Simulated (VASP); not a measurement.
# AlInSb2 (P-4m2) in VASP: a series of runs, part 2 of 2

VASP 6.6.1. Earlier steps stand in the parts before.

## Step 3: Single point, r2SCAN (strain -0.030 along x and y, -0.015 along z)

The input, POSCAR:

```
AlInSb2
1.0
    4.3709805738      0.0000000000      0.0000000000
    0.0000000000      4.3709805738      0.0000000000
    0.0000000000      0.0000000000      6.2535906452
Al In Sb
1 1 2
Direct
    0.0000000000      0.0000000000      0.0000000000
    0.5000000000      0.5000000000      0.5000000000
    0.0000000000      0.5000000000      0.2333653700
    0.5000000000      0.0000000000      0.7666346300
```

The input, INCAR.step1:

```
PREC = Accurate ; ENCUT = 520
ISMEAR = 0 ; SIGMA = 0.05
LREAL = F ; LASPH = T
NELM = 100 ; NBANDS = 21
GGA = PE ; ALGO = Normal
EDIFF = 1E-4 ; LWAVE = T
LCHARG = F
```

The input, INCAR.step2:

```
PREC = Accurate ; ENCUT = 520
EDIFF = 1E-6 ; ISMEAR = 0
SIGMA = 0.05 ; LREAL = F
LASPH = T ; NELM = 100
ALGO = Normal ; ISIF = 2
LWAVE = F ; LCHARG = F
METAGGA = R2SCAN ; LMIXTAU = T
NBANDS = 21 ; ISTART = 1
```

The input, KPOINTS:

```
regular mesh
0
Gamma
  6 6 4
```

Potentials or basis: VASP PAW PBE potentials, release 64 (Al, In_d, Sb).

Started as:

```sh
> cat potpaw_PBE.64/Al/POTCAR potpaw_PBE.64/In_d/POTCAR potpaw_PBE.64/Sb/POTCAR > POTCAR
> cp INCAR.step1 INCAR
> mpirun -np 1 vasp_std > vasp.out
> cp INCAR.step2 INCAR
> mpirun -np 1 vasp_std > vasp.out
```

Run time: 1.8 min. Hardware: 1 thread of Intel Xeon 6975P-C (Granite Rapids), shared host; peak memory 0.3 GiB.

It converged, with:

```
Free energy            : -81.5462 eV
Pressure               : 4.5 GPa
Largest force          : 0.047 eV/Å
Band gap on the k mesh : 1.00 eV (least direct gap 1.45 eV)
```

Forces on the atoms (eV/Å):
```
Al   0.000  0.000  0.000
In   0.000  0.000  0.000
Sb   0.000  0.000 -0.047
Sb   0.000  0.000  0.047
```

Stress tensor (GPa, compression positive):
```
4.62 0.00 0.00
0.00 4.62 0.00
0.00 0.00 4.14
```

Levels at points of the mesh, in eV from the valence-band top:
```tsv
k point	band 10	band 11	band 12	band 13	band 14	band 15	band 16	band 17
(0.00, 0.00, 0.00)	-2.56	-0.26	0.00	0.00	1.45	1.57	1.60	3.26
(0.50, 0.00, 0.00)	-3.29	-3.05	-1.46	-0.89	2.36	3.06	4.76	4.92
(0.50, 0.50, 0.00)	-2.69	-2.55	-2.55	-2.43	1.00	1.36	1.36	2.00
(0.00, 0.00, 0.50)	-1.90	-1.90	-1.33	-1.33	1.62	1.95	3.11	3.47
(0.50, 0.00, 0.50)	-1.42	-1.21	-1.11	-0.78	1.14	1.50	3.64	3.95
(0.50, 0.50, 0.50)	-3.46	-3.25	-3.09	-3.09	4.20	4.20	4.26	4.55
```

Caveat: the cell differs from its parent crystal (strain -0.030 along x and y, -0.015 along z); the cell stands under pressure; the PAW data sets were made with another functional, which shifts forces and pressure a little; spin-orbit coupling is left out, which moves the levels of the heavy elements.

## Step 4: Single point, r2SCAN (strain -0.030 along x and y, +0.000 along z)

POSCAR: that of step 3 with these lines changed.

```diff
@@ -4,3 +4,3 @@
     0.0000000000      4.3709805738      0.0000000000
-    0.0000000000      0.0000000000      6.2535906452
+    0.0000000000      0.0000000000      6.3488229900
 Al In Sb
```

INCAR.step1: that of step 3 with these lines changed.

```diff
@@ -3,3 +3,3 @@
 LREAL = F ; LASPH = T
-NELM = 100 ; NBANDS = 21
+NELM = 60 ; NBANDS = 21
 GGA = PE ; ALGO = Normal
```

The input, INCAR.step2:

```
PREC = Accurate ; ENCUT = 520
EDIFF = 1E-7 ; ISMEAR = 0
SIGMA = 0.05 ; LREAL = F
LASPH = T ; NELM = 60
ALGO = Normal ; ISIF = 2
LWAVE = F ; LCHARG = F
METAGGA = R2SCAN ; LMIXTAU = T
NBANDS = 21 ; ISTART = 1
```

KPOINTS is that of step 3.

Potentials or basis: VASP PAW PBE potentials, release 64 (Al, In_d, Sb).

Started as:

```sh
> cat potpaw_PBE.64/Al/POTCAR potpaw_PBE.64/In_d/POTCAR potpaw_PBE.64/Sb/POTCAR > POTCAR
> cp INCAR.step1 INCAR
> mpirun -np 1 vasp_std > vasp.out
> cp INCAR.step2 INCAR
> mpirun -np 1 vasp_std > vasp.out
```

OUTCAR:

```text
PREC = Accurate
   ENCUT = 520
   EDIFF = 1E-7
   ISMEAR = 0
   LREAL = F
   LASPH = T
   NELM = 60
   ISIF = 2
   METAGGA = R2SCAN
   ISTART = 1

 ion  position               nearest neighbor table
   1  0.000  0.000  0.000-   3 2.64   4 2.64   3 2.64   4 2.64
   2  0.500  0.500  0.500-   3 2.76   4 2.76   4 2.76   3 2.76
   3  0.000  0.500  0.233-   1 2.64   1 2.64   2 2.76   2 2.76
   4  0.500  0.000  0.767-   1 2.64   1 2.64   2 2.76   2 2.76

  LATTYP: Found a simple tetragonal cell.
[... 768 lines left out ...]
     20      11.7635      0.00000
     21      12.0991      0.00000

 [... further k-points ...]
[... 5 lines left out ...]
  --------------------------------------------------------------------------------------
  -------------------------------------------------------------------------------------
  Total        2.8759498      2.8759498      2.0667180      0.0000000      0.0000000     -0.0000000
  in kB       37.9875168     37.9875168     27.2986282      0.0000000      0.0000000     -0.0000000
  external PRESSURE =      34.4245539 kB  Pullay stress =       0.0000000 kB

 VOLUME and BASIS-vectors are now :
 -----------------------------------------------------------------------------
  energy-cutoff  :      520.00
  volume of cell :      121.30
      direct lattice vectors                 reciprocal lattice vectors
     4.370980574  0.000000000  0.000000000     0.228781616  0.000000000  0.000000000
     0.000000000  4.370980574  0.000000000     0.000000000  0.228781616  0.000000000
     0.000000000  0.000000000  6.348822990     0.000000000  0.000000000  0.157509510

 POSITION                                       TOTAL-FORCE (eV/Angst)
 -----------------------------------------------------------------------------------
      0.00000      0.00000      0.00000         0.000000      0.000000     -0.000000
      2.18549      2.18549      3.17441         0.000000     -0.000000     -0.000000
      0.00000      2.18549      1.48160         0.000000      0.000000     -0.021033
      2.18549      0.00000      4.86723         0.000000     -0.000000      0.021033
 -----------------------------------------------------------------------------------
    total drift:                                0.000000      0.000000      0.000000

  FREE ENERGIE OF THE ION-ELECTRON SYSTEM (eV)
  ---------------------------------------------------
  free  energy   TOTEN  =       -81.5853838525 eV

  energy  without entropy=      -81.5853838525  energy(sigma->0) =      -81.58538385
```

It took 1.9 min on 1 thread of Intel Xeon 6975P-C (Granite Rapids), shared host; peak memory 0.3 GiB.

What came out:

| Quantity | Value |
| --- | --- |
| Free energy | -81.5854 eV |
| Pressure | 3.4 GPa |
| Largest force | 0.021 eV/Å |
| Band gap on the k mesh | 0.94 eV (least direct gap 1.31 eV) |

Forces on the atoms (eV/Å):
```
Al   0.000  0.000  0.000
In   0.000  0.000  0.000
Sb   0.000  0.000 -0.021
Sb   0.000  0.000  0.021
```

Levels at points of the mesh, in eV from the valence-band top:
| k point | band 10 | band 11 | band 12 | band 13 | band 14 | band 15 | band 16 | band 17 |
| --- | --- | --- | --- | --- | --- | --- | --- | --- |
| (0.00, 0.00, 0.00) | -2.48 | -0.32 | 0.00 | 0.00 | 1.31 | 1.60 | 1.66 | 3.22 |
| (0.50, 0.00, 0.00) | -3.30 | -3.05 | -1.40 | -0.83 | 2.40 | 3.06 | 4.72 | 4.81 |
| (0.50, 0.50, 0.00) | -2.71 | -2.55 | -2.55 | -2.44 | 0.94 | 1.33 | 1.33 | 1.95 |
| (0.00, 0.00, 0.50) | -1.85 | -1.85 | -1.27 | -1.27 | 1.67 | 2.00 | 3.07 | 3.41 |
| (0.50, 0.00, 0.50) | -1.37 | -1.27 | -1.18 | -0.73 | 1.05 | 1.44 | 3.56 | 3.98 |
| (0.50, 0.50, 0.50) | -3.41 | -3.22 | -3.05 | -3.05 | 4.05 | 4.08 | 4.08 | 4.37 |

Caveat: the cell differs from its parent crystal (strain -0.030 along x and y, +0.000 along z); the cell stands under pressure; the PAW data sets were made with another functional, which shifts forces and pressure a little; spin-orbit coupling is left out, which moves the levels of the heavy elements. A k mesh can miss the band edges.

## Step 5: The runs side by side

| cell | gap on the mesh (eV) | pressure (GPa) | largest force (eV/Å) |
| --- | --- | --- | --- |
| a = 4.371, b = 4.371, c = 6.158 Å, 4 atoms | 1.06 | 5.6 | 0.08 |
| a = 4.371, b = 4.371, c = 6.254 Å, 4 atoms | 1.00 | 4.5 | 0.05 |
| a = 4.371, b = 4.371, c = 6.349 Å, 4 atoms | 0.94 | 3.4 | 0.02 |

Alike in all rows: task single point; level r2SCAN; potentials or basis VASP PAW PBE potentials, release 64 (Al, In_d, Sb); no spin polarisation; k mesh 6 × 6 × 4; cutoff (eV) 520; smearing gaussian 0.05 eV.

Caveats: the cell stands under pressure; the PAW data sets were made with another functional, which shifts forces and pressure a little; spin-orbit coupling is left out, which moves the levels of the heavy elements.

Absolute energies hang on the potentials; compare differences alone.
